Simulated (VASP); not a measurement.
# BN: gap against volume and shear, part 4 of 4

Aim: follow the gap and pressure of BN through compression, expansion and shear. All runs use LDA. Left out of this account: 1 further run (self-consistent run: a reference on another mesh). The start is a cell from a database of measured crystal structures.

VASP 6.6.1; LDA; plane waves and PAW (B, N).

So far, least gap on mesh and path (eV): step 2 (bands, cell as listed) 4.04; step 3 (cell volume +4.0 %) 4.00; step 4 (cell volume +8.0 %) 3.96; step 5 (bands, sheared, principal strains -2.5, -0.3, +2.9 %) 3.84; step 6 (cell volume -4.0 %) 4.08.

## 7. Bands, volume times 0.92

The cell is scaled evenly once more. A prediction first. A parabola through the 4 pressures of evenly scaled cells so far, P = -4.13 -237.0 t +408 t² GPa with t = ln(V/V₁) and V₁ the volume at scale 1, gives 18.46 GPa at t = -0.0834. A straight line through the gaps, 4.038 -1.02 t eV, gives 4.12 eV.

INCAR reads:

```
SYSTEM = BN
PREC = Accurate
ENCUT = 520
EDIFF = 1E-06
NELM = 100
ISMEAR = -1
SIGMA = 0.05
LREAL = .FALSE.
ALGO = Normal
GGA = CA
NBANDS = 22
LORBIT = 11
LWAVE = .FALSE.
LCHARG = .FALSE.
KPAR = 4
```

POSCAR reads:

```
BN
1.0
    2.4353526950      0.0000000000      0.0000000000
   -1.2176763475      2.1090773010      0.0000000000
    0.0000000000      0.0000000000      6.4786086892
B N
2 2
Direct
    0.3333333333      0.6666666667      0.2500000000
    0.6666666667      0.3333333333      0.7500000000
    0.3333333333      0.6666666667      0.7500000000
    0.6666666667      0.3333333333      0.2500000000
```

KPOINTS reads:

```
Automatic mesh
0
Gamma
11 11 4
0 0 0
```

KPOINTS_OPT reads:

```
Line mode
16
Line-mode
Reciprocal
  0.00000000   0.00000000   0.00000000 GAMMA
  0.50000000   0.00000000   0.00000000 M

  0.50000000   0.00000000   0.00000000 M
  0.33333333   0.33333333   0.00000000 K

  0.33333333   0.33333333   0.00000000 K
  0.00000000   0.00000000   0.00000000 GAMMA

  0.00000000   0.00000000   0.00000000 GAMMA
  0.00000000   0.00000000   0.50000000 A

  0.00000000   0.00000000   0.50000000 A
  0.50000000   0.00000000   0.50000000 L

  0.50000000   0.00000000   0.50000000 L
  0.33333333   0.33333333   0.50000000 H

  0.33333333   0.33333333   0.50000000 H
  0.00000000   0.00000000   0.50000000 A

  0.50000000   0.00000000   0.50000000 L
  0.50000000   0.00000000   0.00000000 M

  0.33333333   0.33333333   0.00000000 K
  0.33333333   0.33333333   0.50000000 H
```

Potentials, in the order of the species: B and N (LDA family, release 64).

Run with:

```console
$ mpirun -np 4 vasp_std
```

What it wrote:

```text
[... set-up lines as in an earlier step ...]
 entering main loop
       N       E                     dE             d eps       ncg     rms          rms(c)
DAV:   1     0.388312756687E+02    0.38831E+02   -0.76508E+03  2120   0.681E+02
DAV:   2    -0.407520827165E+02   -0.79583E+02   -0.75012E+02  2726   0.181E+02
DAV:   3    -0.430585088018E+02   -0.23064E+01   -0.22909E+01  2686   0.263E+01
DAV:   4    -0.430666525305E+02   -0.81437E-02   -0.81433E-02  2262   0.180E+00
DAV:   5    -0.430666962943E+02   -0.43764E-04   -0.43764E-04  2658   0.112E-01    0.118E+01
DAV:   6    -0.390484182620E+02    0.40183E+01   -0.30661E+00  2268   0.136E+01    0.518E+00
DAV:   7    -0.385785383945E+02    0.46988E+00   -0.47146E-01  2528   0.436E+00    0.318E+00
DAV:   8    -0.384537340280E+02    0.12480E+00   -0.19595E-01  2454   0.263E+00    0.422E-01
DAV:   9    -0.384505317609E+02    0.32023E-02   -0.81110E-03  2310   0.633E-01    0.219E-01
DAV:  10    -0.384504806286E+02    0.51132E-04   -0.65880E-04  2512   0.150E-01    0.275E-02
DAV:  11    -0.384504722926E+02    0.83360E-05   -0.33909E-05  2438   0.390E-02    0.178E-02
DAV:  12    -0.384504745364E+02   -0.22438E-05   -0.24258E-06  2400   0.103E-02    0.149E-03
DAV:  13    -0.384504745536E+02   -0.17273E-07   -0.57151E-08  1314   0.167E-03
   1 F= -.38450475E+02 E0= -.38450475E+02  d E =-.287235E-10
 Start KPOINTS_OPT (optional k-point list driver)
k-point batch [1-48\144]
       N       E                     dE             ncg
DAV:   1     0.237477711417E+03   -0.26335E+05     2112
DAV:   2    -0.331292175963E+04   -0.35504E+04     2656
DAV:   3    -0.340909680773E+04   -0.96175E+02     2690
DAV:   4    -0.340933625282E+04   -0.23945E+00     2300
DAV:   5    -0.340933705529E+04   -0.80248E-03     2546
DAV:   6    -0.340933705947E+04   -0.41760E-05     2400
DAV:   7    -0.340933705952E+04   -0.54682E-07     2126
[...]
k-point batch [97-144\144]
       N       E                     dE             ncg
DAV:   1     0.120331765892E+03   -0.34331E+05     2112
DAV:   2    -0.337841757297E+04   -0.34987E+04     2654
DAV:   3    -0.348008081240E+04   -0.10166E+03     2714
DAV:   4    -0.348034461292E+04   -0.26380E+00     2282
DAV:   5    -0.348034545626E+04   -0.84334E-03     2548
DAV:   6    -0.348034546017E+04   -0.39179E-05     2426
DAV:   7    -0.348034546023E+04   -0.53571E-07     2098
```

Run time: 7.8 s. Hardware: 4 MPI ranks of Intel Xeon 6975P-C (Granite Rapids), shared host; peak memory 0.58 GiB.

OUTCAR, selected parts (step 7):

```text
   ENCUT  =  520.0 eV  38.22 Ry    6.18 a.u.   4.53  4.53 12.05*2*pi/ulx,y,z

   NELECT =      16.0000    total number of electrons

 E-fermi :   3.8408

 k-point     1 :       0.0000    0.0000    0.0000
  band No.  band energies     occupation
    ...
      4      -1.7176      2.00000
      5       1.4930      2.00000
      6       1.4930      2.00000
      7       1.5344      2.00000
      8       1.5344      2.00000
      9       7.7962      0.00000
     10      13.3389      0.00000
     11      14.8607      0.00000
     12      14.8607      0.00000
     13      15.0021      0.00000
    ...

  Total        5.8346303      5.8346303     -0.0063267      0.0000000      0.0000000      0.0000000
  in kB      280.9233342    280.9233342     -0.3046163      0.0000000      0.0000000      0.0000000
  external PRESSURE =     187.1806840 kB  Pullay stress =       0.0000000 kB

 POSITION                                       TOTAL-FORCE (eV/Angst)
 -----------------------------------------------------------------------------------
     -0.00000      1.40605      1.61965         0.000000      0.000000      0.000000
      1.21768      0.70303      4.85896        -0.000000     -0.000000      0.000000
     -0.00000      1.40605      4.85896        -0.000000     -0.000000      0.000000
      1.21768      0.70303      1.61965         0.000000      0.000000      0.000000
 -----------------------------------------------------------------------------------
    total drift:                               -0.000000      0.000000      0.000000

  FREE ENERGIE OF THE ION-ELECTRON SYSTEM (eV)
  ---------------------------------------------------
  free  energy   TOTEN  =       -38.4504745536 eV

  energy  without entropy=      -38.4504745536  energy(sigma->0) =      -38.45047455

[... 3 parts as in an earlier step ...]

[... 13 further parts left out ...]
```

This step gave:

- free energy (TOTEN): -38.45 eV
- Fermi energy: 3.841 eV
- pressure: 18.72 GPa
- least gap on mesh and path: 4.115 eV
- least direct gap on mesh and path: 4.625 eV

Electronic bands along the path, in eV, zero at the valence-band top; v1 is the highest filled band, c1 the lowest empty one:

| point | v4 | v3 | v2 | v1 | c1 | c2 | c3 | c4 |
| --- | --- | --- | --- | --- | --- | --- | --- | --- |
| Γ | -1.28 | -1.28 | -1.24 | -1.24 | 5.02 | 10.56 | 12.09 | 12.09 |
| 0.53 of the way | -4.92 | -3.20 | -3.14 | -2.74 | 7.16 | 8.76 | 9.38 | 11.25 |
| M | -4.33 | -4.26 | -1.67 | -0.51 | 4.12 | 5.76 | 10.18 | 10.80 |
| 0.47 of the way | -5.54 | -5.45 | -1.25 | -0.25 | 4.39 | 5.62 | 11.58 | 12.57 |
| K | -7.18 | -7.18 | -0.15 | -0.15 | 4.91 | 4.91 | 10.48 | 13.62 |
| 0.47 of the way | -4.34 | -4.28 | -4.28 | -2.20 | 7.94 | 8.31 | 8.44 | 12.94 |
| Γ | -1.28 | -1.28 | -1.24 | -1.24 | 5.02 | 10.56 | 12.09 | 12.09 |
| 0.53 of the way | -1.27 | -1.27 | -1.25 | -1.25 | 5.91 | 9.53 | 12.11 | 12.11 |
| A | -1.26 | -1.26 | -1.26 | -1.26 | 7.67 | 7.67 | 12.16 | 12.16 |
| 0.47 of the way | -4.30 | -4.30 | -2.87 | -2.87 | 8.41 | 8.41 | 11.13 | 11.13 |
| L | -4.29 | -4.29 | -1.07 | -1.07 | 4.66 | 4.66 | 10.75 | 10.75 |
| 0.47 of the way | -5.50 | -5.50 | -0.71 | -0.71 | 4.75 | 4.75 | 12.50 | 12.50 |
| H | -7.19 | -7.19 | -0.04 | -0.04 | 4.65 | 4.65 | 11.81 | 11.81 |
| 0.53 of the way | -3.92 | -3.92 | -3.70 | -3.70 | 8.38 | 8.38 | 11.23 | 11.23 |
| A | -1.26 | -1.26 | -1.26 | -1.26 | 7.67 | 7.67 | 12.16 | 12.16 |
| jump to L | -4.29 | -4.29 | -1.07 | -1.07 | 4.66 | 4.66 | 10.75 | 10.75 |
| 0.47 of the way | -4.32 | -4.27 | -1.47 | -0.68 | 4.23 | 5.32 | 10.46 | 10.81 |
| M | -4.33 | -4.26 | -1.67 | -0.51 | 4.12 | 5.76 | 10.18 | 10.80 |
| jump to K | -7.18 | -7.18 | -0.15 | -0.15 | 4.91 | 4.91 | 10.48 | 13.62 |
| 0.53 of the way | -7.19 | -7.19 | -0.09 | -0.09 | 4.76 | 4.76 | 10.88 | 13.11 |
| H | -7.19 | -7.19 | -0.04 | -0.04 | 4.65 | 4.65 | 11.81 | 11.81 |

Of the projections kept (B, N), the largest for each band there; the rest of the weight can lie on other orbitals:

```csv
point,v4,v3,v2,v1,c1,c2,c3,c4
Γ,N 0.69,N 0.69,N 0.69,N 0.69,N 1.00,N 0.99,B 0.82,B 0.82
M,N 0.58,N 0.58,N 0.81,N 0.92,B 0.99,B 0.71,N 0.52,B 0.71
K,B 0.52,B 0.52,N 0.98,N 0.98,B 0.94,B 0.94,-,N 0.81
Γ,N 0.69,N 0.69,N 0.69,N 0.69,N 1.00,N 0.99,B 0.82,B 0.82
A,N 0.69,N 0.69,N 0.69,N 0.69,N 0.97,N 0.97,B 0.82,B 0.82
L,N 0.58,N 0.58,N 0.86,N 0.86,B 0.85,B 0.85,B 0.65,B 0.65
```

The electronic bands as a text plot (rows in eV, shown from -8.0 to 10.1 only):

```
    9.7 |   ++  +           ++
    9.0 |    +++          +       +
    8.2 |     +            +         ++++             ++++
    7.5 |    +++          +        ++    +           +    +
    6.7 |                +  +                       +
    6.0 |  ++  +++++    ++   +    +       +                  +
    5.2 |++         +++++     ++++                ++        + +
    4.5 |       ++++++ +                   +++++++         +++ ++
    3.7 |
    2.9 |
    2.2 |
    1.4 |
    0.7 |
   -0.1 |          ******                      ****           ***
   -0.8 |       *** ** * *                 ****    *       ***
   -1.6 |***   * ***    * *   ********    *              ** **
   -2.3 | *** * *        * * **      **             *   **
   -3.1 |    ***            *         ****           * **
   -3.8 |  ** ***         *  **         ***           *
   -4.6 |**  ** ****      ***  ***     *   ***       * *   ***
   -5.4 |    *     *        *     * *** *     *     * * **
   -6.1 |  ** *     *   ** * *     *           *   *      *
   -6.9 |**          ***  *   *****      *      ***  *        ***
   -7.6 |      *         *                          *
         Γ       M    K         Γ  A        L    H        A|LM|KH
```

The gap is 4.12 eV, indirect. That is +0.08 eV from the cell as listed. The pressure is 18.72 GPa. The parabola predicted 18.46 GPa, -0.26 GPa off. The line predicted a gap of 4.12 eV, +0.01 eV off.

## 8. Bands, atoms displaced by up to 0.13 Å

The atoms are moved off their sites at random, as a crude picture of disorder.

INCAR is that of step 7.

POSCAR reads:

```
BN
1.0
    2.5039900000      0.0000000000      0.0000000000
   -1.2519950000      2.1685189508      0.0000000000
    0.0000000000      0.0000000000      6.6612000000
B N
2 2
Direct
    0.3627380000      0.7201070000      0.2486630000
    0.6501830000      0.3312160000      0.7556490000
    0.3292420000      0.6132660000      0.7499200000
    0.6711900000      0.3386450000      0.2434000000
```

KPOINTS is that of step 7.

KPOINTS_OPT is that of step 7.

Run with:

```console
$ mpirun -np 4 vasp_std
```

What it wrote:

```text
[... set-up lines as in an earlier step ...]
 entering main loop
       N       E                     dE             d eps       ncg     rms          rms(c)
DAV:   1     0.394165537900E+02    0.39417E+02   -0.75016E+03 10708   0.672E+02
DAV:   2    -0.396330918433E+02   -0.79050E+02   -0.73996E+02 13568   0.176E+02
DAV:   3    -0.420740637235E+02   -0.24410E+01   -0.24235E+01 13578   0.272E+01
DAV:   4    -0.420830803984E+02   -0.90167E-02   -0.90162E-02 11662   0.192E+00
DAV:   5    -0.420831318900E+02   -0.51492E-04   -0.51491E-04 13352   0.123E-01    0.115E+01
DAV:   6    -0.383380059733E+02    0.37451E+01   -0.32104E+00 11508   0.137E+01    0.494E+00
DAV:   7    -0.379537051863E+02    0.38430E+00   -0.39521E-01 13192   0.401E+00    0.308E+00
DAV:   8    -0.378333287626E+02    0.12038E+00   -0.19069E-01 12790   0.260E+00    0.398E-01
DAV:   9    -0.378305057963E+02    0.28230E-02   -0.10090E-02 11886   0.679E-01    0.222E-01
DAV:  10    -0.378304277808E+02    0.78015E-04   -0.71668E-04 12920   0.164E-01    0.406E-02
DAV:  11    -0.378304318557E+02   -0.40748E-05   -0.60756E-05 12532   0.502E-02    0.272E-02
DAV:  12    -0.378304336845E+02   -0.18288E-05   -0.45969E-06 12318   0.159E-02    0.330E-03
DAV:  13    -0.378304337046E+02   -0.20134E-07   -0.35261E-07  6576   0.401E-03
   1 F= -.37830434E+02 E0= -.37830434E+02  d E =-.209716E-10
 Start KPOINTS_OPT (optional k-point list driver)
k-point batch [1-144\144]
       N       E                     dE             ncg
DAV:   1     0.117387355760E+04   -0.79338E+05     6336
DAV:   2    -0.937401906494E+04   -0.10548E+05     8042
DAV:   3    -0.969101747205E+04   -0.31700E+03     8022
DAV:   4    -0.969189249781E+04   -0.87503E+00     6964
DAV:   5    -0.969189561074E+04   -0.31129E-02     7798
DAV:   6    -0.969189562834E+04   -0.17606E-04     7228
DAV:   7    -0.969189562848E+04   -0.13513E-06     6472
```

It took 23 s on 4 MPI ranks; peak memory 1.3 GiB.

OUTCAR, selected parts (step 8):

```text
   NELECT =      16.0000    total number of electrons

 E-fermi :   3.4668

 k-point     1 :       0.0000    0.0000    0.0000
  band No.  band energies     occupation
    ...
      4      -2.0668      2.00000
      5      -0.8000      2.00000
      6      -0.3863      2.00000
      7       1.9469      2.00000
      8       2.4382      2.00000
      9       6.9984      0.00000
     10      11.5268      0.00000
     11      12.0478      0.00000
     12      12.0821      0.00000
     13      13.9528      0.00000
    ...

  Total        0.8966148      0.9628968     -0.2192666     -1.6959509     -0.3431321      0.2039482
  in kB       39.7162487     42.6522601     -9.7125835    -75.1234573    -15.1993012      9.0340432
  external PRESSURE =      24.2186418 kB  Pullay stress =       0.0000000 kB

 POSITION                                       TOTAL-FORCE (eV/Angst)
 -----------------------------------------------------------------------------------
      0.00672      1.56157      1.65639        -0.054600     -4.996160     -0.412698
      1.21337      0.71825      5.03353         5.349689     -4.395525     -0.425347
      0.05661      1.32988      4.99537        -5.357056      4.405807      0.408846
      1.25667      0.73436      1.62134         0.061966      4.985879      0.429198
 -----------------------------------------------------------------------------------
    total drift:                               -0.000103      0.000182     -0.000302

  FREE ENERGIE OF THE ION-ELECTRON SYSTEM (eV)
  ---------------------------------------------------
  free  energy   TOTEN  =       -37.8304337046 eV

  energy  without entropy=      -37.8304337046  energy(sigma->0) =      -37.83043370

[... 5 parts as in an earlier step ...]

[... 12 further parts left out ...]
```

This step gave:

* irreducible k-points: 243
* symmetry operations: 1
* free energy (TOTEN): -37.83 eV
* Fermi energy: 3.467 eV
* pressure: 2.422 GPa
* least gap on mesh and path: 3.449 eV
* least direct gap on mesh and path: 4.043 eV
* valence top at k: 0, 0, 0.3667
* conduction bottom at k: -0.09091, -0.4545, 0
* least direct gap at k: -0.09091, -0.4545, 0

Electronic bands along the path, in eV, zero at the valence-band top; v1 is the highest filled band, c1 the lowest empty one:

```csv
point,v4,v3,v2,v1,c1,c2,c3,c4
Γ,-3.24,-2.83,-0.49,0.00,4.56,9.09,9.61,9.64
0.53 of the way,-4.85,-3.53,-2.95,-2.91,6.52,8.09,8.72,9.21
M,-4.68,-4.28,-2.03,-0.97,4.04,5.56,8.50,9.05
0.53 of the way,-6.05,-5.73,-1.52,-0.65,4.29,5.32,10.29,11.04
K,-7.27,-7.12,-0.65,-0.45,4.32,4.70,10.09,12.06
0.47 of the way,-4.44,-4.27,-4.13,-2.43,7.12,7.59,8.24,9.87
Γ,-3.24,-2.83,-0.49,0.00,4.56,9.09,9.61,9.64
0.47 of the way,-3.24,-2.82,-0.49,0.00,5.18,8.79,9.14,9.61
A,-3.24,-2.82,-0.49,0.00,6.84,7.01,9.12,9.61
0.47 of the way,-4.41,-4.28,-3.16,-2.53,7.57,7.69,9.25,9.69
L,-4.68,-4.28,-1.55,-1.43,4.48,4.66,8.72,9.14
0.47 of the way,-5.79,-5.46,-1.20,-1.10,4.55,4.68,10.32,10.72
H,-7.28,-7.13,-0.50,-0.44,4.24,4.36,11.14,11.23
0.47 of the way,-4.46,-4.15,-3.50,-3.31,7.06,7.65,9.73,10.31
A,-3.24,-2.82,-0.49,0.00,6.84,7.01,9.12,9.61
jump to L,-4.68,-4.28,-1.55,-1.43,4.48,4.66,8.72,9.14
0.47 of the way,-4.68,-4.28,-1.85,-1.13,4.16,5.17,8.63,9.10
M,-4.68,-4.28,-2.03,-0.97,4.04,5.56,8.50,9.05
jump to K,-7.27,-7.12,-0.65,-0.45,4.32,4.70,10.09,12.06
0.47 of the way,-7.27,-7.13,-0.60,-0.43,4.26,4.57,10.34,12.16
H,-7.28,-7.13,-0.50,-0.44,4.24,4.36,11.14,11.23
```

Of the projections kept (B, N), the largest for each band there; the rest of the weight can lie on other orbitals:

```csv
point,v4,v3,v2,v1,c1,c2,c3,c4
Γ,N 0.61,N 0.63,N 0.79,N 0.83,N 0.98,B 0.89,B 0.87,N 0.96
M,N 0.59,N 0.60,N 0.78,N 0.88,B 0.97,B 0.68,B 0.61,B 0.70
K,B 0.51,B 0.50,N 0.94,N 0.97,B 0.94,B 0.91,B 0.54,N 0.66
Γ,N 0.61,N 0.63,N 0.79,N 0.83,N 0.98,B 0.89,B 0.87,N 0.96
A,N 0.61,N 0.63,N 0.79,N 0.83,N 0.94,N 0.94,B 0.90,B 0.87
L,N 0.59,N 0.60,N 0.82,N 0.83,B 0.83,B 0.80,B 0.69,B 0.68
```

Force by atom:

```csv
atom,x (eV/Å),y (eV/Å),z (eV/Å),size
B1,-0.05,-5.00,-0.41,5.01
B2,5.35,-4.40,-0.43,6.94
N3,-5.36,4.41,0.41,6.95
N4,0.06,4.99,0.43,5.00
```

The gap is 3.45 eV, indirect. That is -0.59 eV from the cell as listed. The pressure is 2.42 GPa, and the symmetry operations fall from 24 to 1.

## 9. The runs together

```
                                         cell     mesh  pressure (GPa)  gap (eV)  direct gap (eV)
                               cell as listed  11×11×4           -4.15     4.040            4.497
                            volume times 1.04  11×11×4          -12.78     4.000            4.405
                            volume times 1.08  11×11×4          -19.97     3.958            4.316
sheared, principal strains -2.5, -0.3, +2.9 %  11×11×4           -9.41     3.840            4.388
                            volume times 0.96  11×11×4            6.23     4.079            4.571
                            volume times 0.92  11×11×4           18.72     4.115            4.625
              atoms displaced by up to 0.13 Å  11×11×4            2.42     3.449            4.043
```

## 10. Summary of results

```json
{"gap, cell as listed": "4.040 eV", "gap, volume times 1.04": "4.000 eV", "gap, volume times 1.08": "3.958 eV", "gap, sheared, principal strains -2.5, -0.3, +2.9 %": "3.840 eV", "gap, volume times 0.96": "4.079 eV", "gap, volume times 0.92": "4.115 eV", "gap, atoms displaced by up to 0.13 Å": "3.449 eV", "bulk modulus at the listed volume, shape and positions held": "238 GPa", "volume deformation potential of the gap": "-0.987 eV"}
```

**Reading.** At the listed volume the gap of BN changes by -0.99 eV per unit of ln V, its volume deformation potential under even scaling. A real pressure also changes the shape of this cell, so no pressure coefficient follows. The slope of pressure against ln V at the listed volume gives a bulk modulus of 238 GPa at fixed shape and positions. With sheared, principal strains -2.5, -0.3, +2.9 %, the gap on the common mesh moves by -0.20 eV. With atoms displaced by up to 0.13 Å, the least gap on mesh and path moves by -0.59 eV. A cell with a path of its own may have its gap from unlike samples: sheared, principal strains -2.5, -0.3, +2.9 %. Semilocal functionals usually underestimate gaps.

[Lines on the potential files, build, host, timing and source positions are cut from VASP's logs without a mark.]

[Logs are printed without paths, hosts, clocks, repeated set-up lines and the standing remarks that a program may print on its own settings, such as how far it seeks lower states.]

[Hosts, paths, dates, database ids (printed as entryN), source tags and the programs' standing remarks are cut or masked in the printed files.]

[A measured line is paired with the nearest computed mode of its activity, which favours agreement.]

[In band tables of VASP the shares of atoms and orbitals are scaled to a sum of 1 inside the atoms' spheres.]
